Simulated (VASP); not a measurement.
## Sb2Pt (Geversite): structure and properties in VASP

What structure does Sb2Pt (Geversite) take at this level, and what are its properties? The steps: full relaxation (r2SCAN + D3(BJ)), second relaxation, density, ELF and potential (r2SCAN + D3(BJ)), band structure (r2SCAN + D3(BJ)), total and projected DOS (r2SCAN + D3(BJ)), field gradients at the nuclei (r2SCAN + D3(BJ)) and bands along the symmetry lines (r2SCAN + D3(BJ)), changed input. The start is a cell from a database of measured crystal structures.

Method: r2SCAN with D3(BJ); plane waves and PAW (Pt, Sb), in VASP 6.6.1.

**1. The structure**

Before any relaxation, the start is as follows. Symmetry: Pa-3, No. 205, cubic system. Conventional cell: a = 6.442 Å, b = 6.442 Å, c = 6.442 Å, α = 90.00°, β = 90.00°, γ = 90.00°. Nearest to Pt lie 6 Sb at 2.67 Å. Sb has 3 Pt at 2.67 Å and 1 Sb at 2.78 Å nearest. Farther neighbours are not listed.

**2. Full relaxation (r2SCAN + D3(BJ))**

Properties are meant for the cell that this level of theory prefers, so cell and atoms are relaxed first (ISIF = 3) until forces and stress are small; EDIFFG sets the threshold. r2SCAN adds the kinetic-energy density, costs more than a GGA and is run with LASPH. A dispersion term adds the long-range attraction that semilocal functionals lack. D3 with Becke-Johnson damping keeps a finite attraction at short range.

Input file INCAR:

```
SYSTEM = Sb2Pt
PREC = Accurate
ENCUT = 400
EDIFF = 1E-06
NELM = 100
ISMEAR = 0
SIGMA = 0.05
LREAL = .FALSE.
ALGO = Normal
METAGGA = R2SCAN
IVDW = 12
VDW_S6 = 1
VDW_S8 = 0.78981345
VDW_A1 = 0.49484001
VDW_A2 = 5.73083694
LASPH = .TRUE.
NBANDS = 52
LORBIT = 11
LWAVE = .FALSE.
LCHARG = .FALSE.
KPAR = 4
IBRION = 2
NSW = 60
ISIF = 3
EDIFFG = -0.01
```

Input file POSCAR:

```
Sb2Pt
1.0
    6.4423000000      0.0000000000      0.0000000000
    0.0000000000      6.4423000000      0.0000000000
    0.0000000000      0.0000000000      6.4423000000
Pt Sb
4 8
Direct
    0.0000000000      0.5000000000      0.5000000000
    0.5000000000      0.5000000000      0.0000000000
    0.5000000000      0.0000000000      0.5000000000
    0.0000000000      0.0000000000      0.0000000000
    0.3753000000      0.1247000000      0.8753000000
    0.1247000000      0.8753000000      0.3753000000
    0.8753000000      0.3753000000      0.1247000000
    0.6247000000      0.6247000000      0.6247000000
    0.6247000000      0.8753000000      0.1247000000
    0.8753000000      0.1247000000      0.6247000000
    0.1247000000      0.6247000000      0.8753000000
    0.3753000000      0.3753000000      0.3753000000
```

Input file KPOINTS:

```
Automatic mesh
0
Gamma
4 4 4
0 0 0
```

The projector-augmented-wave data sets are Pt and Sb (PBE family, release 64).

Started as:

```sh
$ mpirun -np 4 vasp_std
```

Output:

```text
[banner, memory and clock lines left out]
running    4 mpi-ranks, on    1 nodes
 distrk:  each k-point on    1 cores,    4 groups
 distr:  one band on    1 cores,    1 groups

 POSCAR found type information on POSCAR PtSb
 POSCAR found :  2 types and      12 ions
|                                                                             |
|               ----> ADVICE to this user running VASP <----                  |
|                                                                             |
|     You enforced a specific xc type in the INCAR file but a different       |
|     [... a line on the potential file left out ...]
|     I HOPE YOU KNOW WHAT YOU ARE DOING!                                     |
|                                                                             |

 LDA part: xc-table for (None), standard interpolation
 POSCAR, INCAR and KPOINTS ok, starting setup
 FFT: planning ... GRIDC
 FFT: planning ... GRID_SOFT
 FFT: planning ... GRID
 WAVECAR not read
 entering main loop
       N       E                     dE             d eps       ncg     rms          rms(c)
DAV:   1     0.846043026448E+02    0.84604E+02   -0.27653E+04  1144   0.110E+03
DAV:   2    -0.405338297301E+03   -0.48994E+03   -0.46351E+03  1336   0.232E+02
DAV:   3    -0.435133837117E+03   -0.29796E+02   -0.28930E+02  1348   0.612E+01
DAV:   4    -0.435758720247E+03   -0.62488E+00   -0.61892E+00  1372   0.917E+00
DAV:   5    -0.435771857428E+03   -0.13137E-01   -0.13119E-01  1300   0.142E+00    0.173E+01
DAV:   6    -0.418523595618E+03    0.17248E+02   -0.14785E+01  1200   0.217E+01    0.836E+00
DAV:   7    -0.417988866754E+03    0.53473E+00   -0.22362E+00  1208   0.905E+00    0.581E+00
DAV:   8    -0.418061961594E+03   -0.73095E-01   -0.33801E-01  1240   0.215E+00    0.188E+00
DAV:   9    -0.418028714296E+03    0.33247E-01   -0.13086E-01  1236   0.215E+00    0.295E-01
DAV:  10    -0.418032525075E+03   -0.38108E-02   -0.13716E-02  1248   0.446E-01    0.226E-01
DAV:  11    -0.418032658017E+03   -0.13294E-03   -0.24199E-04  1312   0.654E-02    0.154E-01
DAV:  12    -0.418032511578E+03    0.14644E-03   -0.36984E-04  1232   0.105E-01    0.111E-02
DAV:  13    -0.418032511708E+03   -0.12987E-06   -0.25129E-05  1256   0.193E-02    0.102E-02
DAV:  14    -0.418032511745E+03   -0.37599E-07   -0.17692E-06   684   0.684E-03
   1 F= -.42141084E+03 E0= -.42140921E+03  d E =-.421411E+03
 curvature:   0.00 expect dE= 0.000E+00 dE for cont linesearch  0.000E+00
 trial: gam= 0.00000 g(F)=  0.104E-03 g(S)=  0.649E-01 ort = 0.000E+00 (trialstep = 0.100E+01)
 search vector abs. value=  0.650E-01
 bond charge predicted
       N       E                     dE             d eps       ncg     rms          rms(c)
DAV:   1    -0.418594990398E+03   -0.56248E+00   -0.73174E+00  1148   0.143E+01    0.481E+00
DAV:   2    -0.418178780050E+03    0.41621E+00   -0.22775E+00  1184   0.926E+00    0.233E+00
DAV:   3    -0.418119804704E+03    0.58975E-01   -0.21921E-01  1188   0.263E+00    0.947E-01
DAV:   4    -0.418113589431E+03    0.62153E-02   -0.23575E-02  1212   0.443E-01    0.387E-01
DAV:   5    -0.418111987593E+03    0.16018E-02   -0.60313E-03  1288   0.373E-01    0.201E-01
DAV:   6    -0.418112014696E+03   -0.27103E-04   -0.17298E-03  1248   0.225E-01    0.671E-02
DAV:   7    -0.418111904577E+03    0.11012E-03   -0.32206E-04  1220   0.110E-01    0.227E-02
DAV:   8    -0.418111912982E+03   -0.84047E-05   -0.26293E-05  1220   0.182E-02    0.568E-03
DAV:   9    -0.418111913317E+03   -0.33552E-06   -0.85771E-07   672   0.418E-03
   2 F= -.42139541E+03 E0= -.42139271E+03  d E =0.154303E-01
 trial-energy change:    0.015430  1 .order    0.013856   -0.065010    0.092722
 step:   0.3978(harm=  0.4122)  dis= 0.00018  next Energy=  -421.423669 (dE=-0.128E-01)
 bond charge predicted
       N       E                     dE             d eps       ncg     rms          rms(c)
DAV:   1    -0.418258311501E+03   -0.14640E+00   -0.26504E+00  1148   0.861E+00    0.277E+00
DAV:   2    -0.418109473099E+03    0.14884E+00   -0.83950E-01  1180   0.556E+00    0.129E+00
DAV:   3    -0.418086081066E+03    0.23392E-01   -0.82045E-02  1176   0.169E+00    0.423E-01
DAV:   4    -0.418083761578E+03    0.23195E-02   -0.11468E-02  1208   0.309E-01    0.142E-01
DAV:   5    -0.418083340078E+03    0.42150E-03   -0.18002E-03  1280   0.227E-01    0.987E-02
DAV:   6    -0.418083406007E+03   -0.65929E-04   -0.29157E-04  1248   0.807E-02    0.273E-02
DAV:   7    -0.418083388335E+03    0.17672E-04   -0.49633E-05  1232   0.398E-02    0.855E-03
DAV:   8    -0.418083388491E+03   -0.15637E-06   -0.50093E-06  1152   0.104E-02
   3 F= -.42142355E+03 E0= -.42142122E+03  d E =-.127105E-01
 curvature:  -0.21 expect dE=-0.623E-06 dE for cont linesearch -0.640E-07
 trial: gam= 0.00223 g(F)=  0.278E-05 g(S)=  0.242E-06 ort =-0.142E-03 (trialstep = 0.880E+00)
 search vector abs. value=  0.272E-05
 reached required accuracy - stopping structural energy minimisation
```

Wall time 2.7 min (4 MPI ranks of Intel Xeon 6975P-C (Granite Rapids), shared host); peak memory 1.3 GiB; 11 min of CPU time.

Lines that name or quote the potential files are left out of all logs, and their timing lines are given in words.

From OUTCAR (step 2):

```text
ion  position               nearest neighbor table
   1  0.000  0.500  0.500-   6 2.67   7 2.67   8 2.67  10 2.67  11 2.67  12 2.67
   2  0.500  0.500  0.000-   5 2.67   7 2.67   8 2.67   9 2.67  11 2.67  12 2.67
   3  0.500  0.000  0.500-   5 2.67   6 2.67   8 2.67   9 2.67  10 2.67  12 2.67
   4  0.000  0.000  0.000-   5 2.67   6 2.67   7 2.67   9 2.67  10 2.67  11 2.67
   5  0.375  0.125  0.875-   2 2.67   3 2.67   4 2.67   9 2.78  10 3.60  11 3.60  12 3.60  12 3.60
                            11 3.60  10 3.60
   6  0.125  0.875  0.375-   1 2.67   3 2.67   4 2.67  10 2.78   9 3.60  11 3.60  12 3.60  11 3.60
                            12 3.60   9 3.60
   7  0.875  0.375  0.125-   1 2.67   2 2.67   4 2.67  11 2.78  10 3.60   9 3.60  12 3.60  10 3.60
                             9 3.60  12 3.60
   8  0.625  0.625  0.625-   1 2.67   2 2.67   3 2.67  12 2.78  10 3.60  11 3.60   9 3.60   9 3.60
                            10 3.60  11 3.60
   9  0.625  0.875  0.125-   2 2.67   3 2.67   4 2.67   5 2.78   6 3.60   7 3.60   8 3.60   8 3.60
                             7 3.60   6 3.60
  10  0.875  0.125  0.625-   1 2.67   3 2.67   4 2.67   6 2.78   5 3.60   7 3.60   8 3.60   7 3.60
                             8 3.60   5 3.60
  11  0.125  0.625  0.875-   1 2.67   2 2.67   4 2.67   7 2.78   6 3.60   5 3.60   8 3.60   6 3.60
                             5 3.60   8 3.60
  12  0.375  0.375  0.375-   1 2.67   2 2.67   3 2.67   8 2.78   6 3.60   7 3.60   5 3.60   5 3.60
                             6 3.60   7 3.60

  LATTYP: Found a simple cubic cell.
 ALAT       =     6.4423000000

 Subroutine GETGRP returns: Found 24 space group operations
 (whereof  6 operations were pure point group operations)

The static configuration has the point symmetry S_6 .
 The point group associated with its full space group is T_h .

 Found     11 irreducible k-points:

   k-points           NKPTS =     11   k-points in BZ     NKDIM =     11   number of bands    NBANDS=     52

   dimension x,y,z NGX =    42 NGY =   42 NGZ =   42
   dimension x,y,z NGXF=    84 NGYF=   84 NGZF=   84

   ENCUT  =  400.0 eV  29.40 Ry    5.42 a.u.  10.51 10.51 10.51*2*pi/ulx,y,z

   NELECT =      80.0000    total number of electrons

 k-points in reciprocal lattice and weights: Automatic mesh
   0.00000000  0.00000000  0.00000000       0.016
   0.25000000  0.00000000  0.00000000       0.094
   0.50000000  0.00000000  0.00000000       0.047
   0.25000000  0.25000000  0.00000000       0.188
   0.50000000  0.25000000  0.00000000       0.094
  -0.25000000  0.50000000  0.00000000       0.094
   0.50000000  0.50000000  0.00000000       0.047
   0.25000000  0.25000000  0.25000000       0.125
   0.50000000  0.25000000  0.25000000       0.188
   0.50000000  0.50000000  0.25000000       0.094
   0.50000000  0.50000000  0.50000000       0.016

 Edisp (eV)   -3.28349

 average (electrostatic) potential at core
       1 -70.9383       2 -70.9383       3 -70.9383       4 -70.9383       5 -88.8303
       6 -88.8303       7 -88.8303       8 -88.8303       9 -88.8303      10 -88.8303
      11 -88.8303      12 -88.8303

 E-fermi :   9.1197

 k-point     1 :       0.0000    0.0000    0.0000
  band No.  band energies     occupation
    ...
     39       8.5201      2.00000
     40       8.5201      2.00000
     41       9.1423      0.52295
     42       9.1423      0.52295
     43       9.1423      0.52295
     44      10.1851      0.00000
     45      12.5578      0.00000
     46      12.5578      0.00000
     47      12.5578      0.00000
     48      13.7619      0.00000
    ...

 k-point     2 :       0.2500    0.0000    0.0000
  band No.  band energies     occupation
    ...
     36       7.0551      2.00000
     37       7.4204      2.00000
     38       8.0821      2.00000
     39       8.1917      2.00000
     40       9.0994      1.43439
     41       9.4086      0.00000
     42       9.4449      0.00000
     43       9.5418      0.00000
     44      10.5018      0.00000
     45      11.9110      0.00000
    ...

 k-point     3 :       0.5000    0.0000    0.0000
  band No.  band energies     occupation
    ...
     36       7.1367      2.00000
     37       7.5489      2.00000
     38       7.5489      2.00000
     39       8.3427      2.00000
     40       8.3427      2.00000
     41       9.9646      0.00000
     42       9.9646      0.00000
     43      10.7431      0.00000
     44      10.7431      0.00000
     45      11.5065      0.00000
    ...

 Edisp (eV)   -3.34016

  Total      -0.00447    -0.00447    -0.00447    -0.00000    -0.00000    -0.00000
  in kB      -0.02652    -0.02652    -0.02652    -0.00000    -0.00000    -0.00000
  external pressure =       -0.03 kB  Pullay stress =        0.00 kB

  energy-cutoff  :      400.00
  volume of cell :      270.36
      direct lattice vectors                 reciprocal lattice vectors
     6.466201498 -0.000000000  0.000000000     0.154650300  0.000000000 -0.000000000
    -0.000000000  6.466201498 -0.000000000     0.000000000  0.154650300  0.000000000
     0.000000000 -0.000000000  6.466201498    -0.000000000  0.000000000  0.154650300

 POSITION                                       TOTAL-FORCE (eV/Angst)
 -----------------------------------------------------------------------------------
      6.46620      3.23310      3.23310        -0.000000      0.000000      0.000000
      3.23310      3.23310      0.00000         0.000000     -0.000000      0.000000
      3.23310     -0.00000      3.23310         0.000000      0.000000      0.000000
      6.46620     -0.00000      0.00000         0.000000      0.000000      0.000000
      2.42658      0.80652      5.65968         0.001551     -0.001551      0.001551
      0.80652      5.65968      2.42658        -0.001551      0.001551      0.001551
      5.65968      2.42658      0.80652         0.001551      0.001551     -0.001551
      4.03962      4.03962      4.03962        -0.001551     -0.001551     -0.001551
      4.03962      5.65968      0.80652        -0.001551      0.001551     -0.001551
      5.65968      0.80652      4.03962         0.001551     -0.001551     -0.001551
      0.80652      4.03962      5.65968        -0.001551     -0.001551      0.001551
      2.42658      2.42658      2.42658         0.001551      0.001551      0.001551
 -----------------------------------------------------------------------------------
    total drift:                                0.000000     -0.000000     -0.000000

  FREE ENERGIE OF THE ION-ELECTRON SYSTEM (eV)
  ---------------------------------------------------
  free  energy   TOTEN  =      -421.4235473448 eV

  energy  without entropy=     -421.4188910496  energy(sigma->0) =     -421.42121920

 reached required accuracy - stopping structural energy minimisation

 total charge
# of ion       s       p       d       tot
------------------------------------------
    1        0.692   0.707   8.054   9.453
    2        0.692   0.707   8.054   9.453
    3        0.692   0.707   8.054   9.453
    4        0.692   0.707   8.054   9.453
    5        1.127   1.227   0.064   2.419
    6        1.127   1.227   0.064   2.419
    7        1.127   1.227   0.064   2.419
    8        1.127   1.227   0.064   2.419
    9        1.127   1.227   0.064   2.419
   10        1.127   1.227   0.064   2.419
   11        1.127   1.227   0.064   2.419
   12        1.127   1.227   0.064   2.419
--------------------------------------------------
tot         11.787  12.645  32.733  57.165

[... 3 further parts left out ...]
```

The gap is read on the k-mesh alone, so it is an upper bound where the band edges lie off the mesh. The gap is under twice the smearing width, so the edge states are partly filled and the run can't tell a small gap from a semimetal. The PAW data sets were made with PBE, which is usual practice but a small mismatch for other functionals. The run keeps the 24 symmetry operations of its start, so it cannot find a distortion of lower symmetry.

Relaxation path:

```
step  energy less that of the first step (eV)  largest force (eV/Å)  pressure (GPa)  volume (Å³)
   1                                   0.0000                0.0164            1.39       267.38
   2                                   0.0154                0.0248           -1.93       274.93
   3                                  -0.0127                0.0027            0.00       270.36
```

```
conventional cell, symmetrised  before  after  change
                         a (Å)   6.442  6.466  +0.4 %
                         b (Å)   6.442  6.466  +0.4 %
                         c (Å)   6.442  6.466  +0.4 %
              volume (Å³/atom)   22.28  22.53  +1.1 %
```

The relaxed structure:

```
Pt Sb
1.0
     6.46620    0.00000    0.00000
     0.00000    6.46620    0.00000
     0.00000    0.00000    6.46620
Pt Sb
4 8
Direct
  0.00000 0.50000 0.50000
  0.50000 0.50000 0.00000
  0.50000 0.00000 0.50000
  0.00000 0.00000 0.00000
  0.37527 0.12473 0.87527
  0.12473 0.87527 0.37527
  0.87527 0.37527 0.12473
  0.62473 0.62473 0.62473
  0.62473 0.87527 0.12473
  0.87527 0.12473 0.62473
  0.12473 0.62473 0.87527
  0.37527 0.37527 0.37527
```

This step gave:

```
electrons                       : 80
bands                           : 52
irreducible k-points            : 11
symmetry operations             : 24
free energy (TOTEN)             : -421.4235 eV
energy at zero smearing         : -421.4212 eV
Fermi energy                    : 9.120 eV
pressure                        : -0.002652 GPa
metallic                        : no
valence top at k                : 0.25, 0, 0
conduction bottom at k          : 0, 0, 0
least direct gap at k           : 0.25, 0, 0
SCF cycles over all ionic steps : 31
gap on the k-mesh               : 0.04290 eV
least direct gap on the k-mesh  : 0.3092 eV
```

It ends with a largest force of 0.003 eV/Å and a pressure of 0.00 GPa. The volume lies +1.1 % from that of the database's start.

[end of part 1 of 4]

[Lines on the potential files, build, host, timing and source positions are cut from VASP's logs without a mark.]

[Logs are printed without paths, hosts, clocks, repeated set-up lines and the standing remarks that a program may print on its own settings, such as how far it seeks lower states.]

[Hosts, paths, dates, database ids (printed as entryN), source tags and the programs' standing remarks are cut or masked in the printed files.]

[A measured line is paired with the nearest computed mode of its activity, which favours agreement.]

[In band tables of VASP the shares of atoms and orbitals are scaled to a sum of 1 inside the atoms' spheres.]
